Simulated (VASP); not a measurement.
# CaCd2Au4 (I4/mmm) in VASP: a series of runs, part 2 of 2

VASP 6.6.1. Earlier steps stand in the parts before.

### Step 3. Single point, PBEsol

INCAR

```
ALGO = Normal
EDIFF = 1E-6
ENCUT = 520
GGA = PS
ISIF = 2
ISMEAR = 0
LASPH = True
LCHARG = False
LREAL = False
LWAVE = False
NBANDS = 48
NELM = 60
PREC = Accurate
SIGMA = 0.1
```

KPOINTS

```
k-points
0
Gamma
  6 6 6
```

POSCAR

```
CaCd2Au4
1.0
   -3.5860420000      3.5860420000      2.7762240000
    3.5860420000     -3.5860420000      2.7762240000
    3.5860420000      3.5860420000     -2.7762240000
Ca Cd Au
1 2 4
Direct
    0.0000000000      0.0000000000      0.0000000000
    0.2500000000      0.7500000000      0.5000000000
    0.7500000000      0.2500000000      0.5000000000
    0.3036540000      0.3036540000      0.6073080000
    0.6963460000      0.6963460000      0.3926920000
    0.6963460000      0.3036540000      0.0000000000
    0.3036540000      0.6963460000      0.0000000000
```

Potentials or basis: VASP PAW PBE potentials, release 64 (Ca_sv, Cd, Au).

Run with:

```bash
cat potpaw_PBE.64/Ca_sv/POTCAR potpaw_PBE.64/Cd/POTCAR potpaw_PBE.64/Au/POTCAR > POTCAR
mpirun -np 1 vasp_std > vasp.out
```

OUTCAR:

```text
EDIFF = 1E-6
   ENCUT = 520
   GGA = PS
   ISIF = 2
   ISMEAR = 0
   LASPH = True
   LREAL = False
   NELM = 60
   PREC = Accurate

 ion  position               nearest neighbor table
   1  0.000  0.000  0.000-   4 3.08   6 3.08   7 3.08   5 3.08
   2  0.250  0.750  0.500-   3 2.78   3 2.78   4 2.94   4 2.94   5 2.94   7 2.94   7 2.94   5 2.94
                             6 2.94   6 2.94
   3  0.750  0.250  0.500-   2 2.78   2 2.78   4 2.94   4 2.94   5 2.94   6 2.94   6 2.94   5 2.94
                             7 2.94   7 2.94
   4  0.304  0.304  0.607-   6 2.82   7 2.82   2 2.94   3 2.94   2 2.94   3 2.94   5 2.98   5 2.98
                             1 3.08
   5  0.696  0.696  0.393-   6 2.82   7 2.82   2 2.94   3 2.94   2 2.94   3 2.94   4 2.98   4 2.98
                             1 3.08
   6  0.696  0.304  0.000-   4 2.82   5 2.82   2 2.94   3 2.94   3 2.94   2 2.94   7 2.98   7 2.98
                             1 3.08
   7  0.304  0.696  0.000-   4 2.82   5 2.82   3 2.94   2 2.94   2 2.94   3 2.94   6 2.98   6 2.98
                             1 3.08

  LATTYP: Found a body centered tetragonal cell.
 ALAT       =     7.1720840000
 C/A-ratio  =     0.7741749818

  Lattice vectors:

 A1 = (  -3.5860420000,   3.5860420000,   2.7762240000)
 A2 = (   3.5860420000,  -3.5860420000,   2.7762240000)
 A3 = (   3.5860420000,   3.5860420000,  -2.7762240000)

Analysis of symmetry for initial positions (statically):
=====================================================================
 Subroutine PRICEL returns:
 Original cell was already a primitive cell.

 Routine SETGRP: Setting up the symmetry group for a
 body centered tetragonal supercell.

 Subroutine GETGRP returns: Found 16 space group operations
 (whereof 16 operations were pure point group operations)
 out of a pool of 16 trial point group operations.

The static configuration has the point symmetry D_4h.

Analysis of symmetry for dynamics (positions and initial velocities):
[... 146 lines left out ...]
   GGA     = PS    functional components
   LHFCALC =     F    Hartree Fock is set to
   AEXX    =    0.0000 exact exchange contribution
   IVDW    =     0    specifies the selected vdW correction
   LEPSILON=     F    determine dielectric tensor
   LRPA    =     F    only Hartree local field effects (RPA)
 non-spin polarized calculation
 Gauss-broadening in eV      SIGMA  =   0.10
  energy-cutoff  :      520.00
  volume of cell :      142.81
 maximum number of plane-waves:      3866
 NGX is ok and might be reduce to    48
   NGX = 21   NGY = 21   NGZ = 21

 number of electron      78.0000010 magnetization

 Free energy of the ion-electron system (eV)
  ---------------------------------------------------
  ext. energy  EPLUGINS =         0.00000000
  ---------------------------------------------------
  free energy    TOTEN  =       -23.28207496 eV

  energy without entropy =      -23.27402341  energy(sigma->0) =      -23.27804918

 E-fermi :   5.8103     XC(G=0): -11.4833

 val. band max:        5.7643855295   @ k =  -0.3333   0.3333   0.0000
 cond. band min:       5.8323368276   @ k =   0.5000   0.0000  -0.0000
 fundamental gap:      0.0679512981
 Fermi energy:         5.8103366317

 k-point     1 :       0.0000    0.0000    0.0000
  band No.  band energies     occupation
      1     -35.2332      2.00000
      2     -16.3323      2.00000
      3     -16.3323      2.00000
      4     -16.3135      2.00000
      5      -4.0404      2.00000
      6      -3.6603      2.00000
[... 1213 lines left out ...]
     47      10.2277      0.00000
     48      11.0727      0.00000

 [... further k-points ...]

------------------------ aborting loop because EDIFF is reached ----------------------------------------

  FORCE on cell =-STRESS in cart. coord.  units (eV):
  Direction    XX          YY          ZZ          XY          YZ          ZX
  --------------------------------------------------------------------------------------
  -------------------------------------------------------------------------------------
  Total       -2.5491752     -2.5491752     -2.5994265      0.0000000      0.0000000      0.0000000
  in kB      -28.5999340    -28.5999340    -29.1637172      0.0000000      0.0000000      0.0000000
  external PRESSURE =     -28.7878618 kB  Pullay stress =       0.0000000 kB

 VOLUME and BASIS-vectors are now :
 -----------------------------------------------------------------------------
  energy-cutoff  :      520.00
  volume of cell :      142.81
      direct lattice vectors                 reciprocal lattice vectors
    -3.586042000  3.586042000  2.776224000     0.000000000  0.139429488  0.180100741
     3.586042000 -3.586042000  2.776224000     0.139429488  0.000000000  0.180100741
     3.586042000  3.586042000 -2.776224000     0.139429488  0.139429488  0.000000000

 POSITION                                       TOTAL-FORCE (eV/Angst)
 -----------------------------------------------------------------------------------
      0.00000      0.00000      0.00000         0.000000      0.000000      0.000000
      3.58604     -0.00000      1.38811         0.000000      0.000000      0.000000
     -0.00000      3.58604      1.38811         0.000000      0.000000      0.000000
      2.17783      2.17783      0.00000         0.008113      0.008113     -0.000000
      1.40821      1.40821      2.77622        -0.008113     -0.008113      0.000000
     -1.40821      1.40821      2.77622         0.008113     -0.008113     -0.000000
      1.40821     -1.40821      2.77622        -0.008113      0.008113     -0.000000
 -----------------------------------------------------------------------------------
    total drift:                                0.000000      0.000000     -0.000000

  FREE ENERGIE OF THE ION-ELECTRON SYSTEM (eV)
  ---------------------------------------------------
  free  energy   TOTEN  =       -23.2820749623 eV

  energy  without entropy=      -23.2740234074  energy(sigma->0) =      -23.27804918
```

OSZICAR:

```text
N       E                     dE             d eps       ncg     rms          rms(c)
DAV:   1     0.611150361078E+03    0.61115E+03   -0.40077E+04  2880   0.161E+03
DAV:   2     0.127057188087E+01   -0.60988E+03   -0.58275E+03  3056   0.402E+02
DAV:   3    -0.248066928868E+02   -0.26077E+02   -0.25483E+02  3696   0.839E+01
DAV:   4    -0.256279887602E+02   -0.82130E+00   -0.81845E+00  4280   0.108E+01
DAV:   5    -0.256374032040E+02   -0.94144E-02   -0.94122E-02  3488   0.108E+00    0.146E+01
DAV:   6    -0.233850060257E+02    0.22524E+01   -0.91019E+00  3312   0.163E+01    0.968E+00
DAV:   7    -0.233164104716E+02    0.68596E-01   -0.53276E-01  3608   0.431E+00    0.592E+00
DAV:   8    -0.232828332895E+02    0.33577E-01   -0.94442E-02  3280   0.187E+00    0.322E-01
DAV:   9    -0.232821460203E+02    0.68727E-03   -0.10264E-02  3600   0.703E-01    0.295E-01
DAV:  10    -0.232820691278E+02    0.76892E-04   -0.62527E-04  3536   0.149E-01    0.809E-02
DAV:  11    -0.232820736371E+02   -0.45092E-05   -0.82070E-05  4024   0.486E-02    0.125E-02
DAV:  12    -0.232820750055E+02   -0.13684E-05   -0.67377E-06  3496   0.145E-02    0.383E-03
DAV:  13    -0.232820749623E+02    0.43161E-07   -0.65454E-07  1928   0.586E-03
   1 F= -.23282075E+02 E0= -.23278049E+02  d E =-.805155E-02
```

Run time: 3.3 min. Hardware: 1 thread of Intel Xeon Platinum 8259CL at 2.50GHz (Skylake/Cascade Lake), shared host; peak memory 0.42 GiB.

What came out:

```
Free energy            : -23.2821 eV
Pressure               : -2.9 GPa
Largest force          : 0.011 eV/Å
Band gap on the k mesh : zero (bands 39 and 40 overlap by 1.35 eV)
```

Forces in eV/Å, atoms in the order of the input:
```
Ca   0.000  0.000  0.000
Cd   0.000  0.000  0.000
Cd   0.000  0.000  0.000
Au   0.008  0.008  0.000
Au  -0.008 -0.008  0.000
Au   0.008 -0.008  0.000
Au  -0.008  0.008  0.000
```

Levels at points of the mesh, in eV from the Fermi level:
```
           k point  band 37  band 38  band 39  band 40  band 41  band 42
(0.00, 0.00, 0.00)    -1.32    -1.03    -1.00     0.04     0.28     0.28
(0.50, 0.00, 0.00)    -2.06    -1.66    -1.41     0.02     1.37     2.42
(0.50, 0.50, 0.00)    -0.77    -0.33     0.21     0.37     0.67     1.77
(0.50, 0.50, 0.50)    -2.49    -2.49    -1.87     0.07     2.54     3.64
```

Caveat: the PAW data sets were made with another functional, which shifts forces and pressure a little; spin-orbit coupling is left out, which moves the levels of the heavy elements.
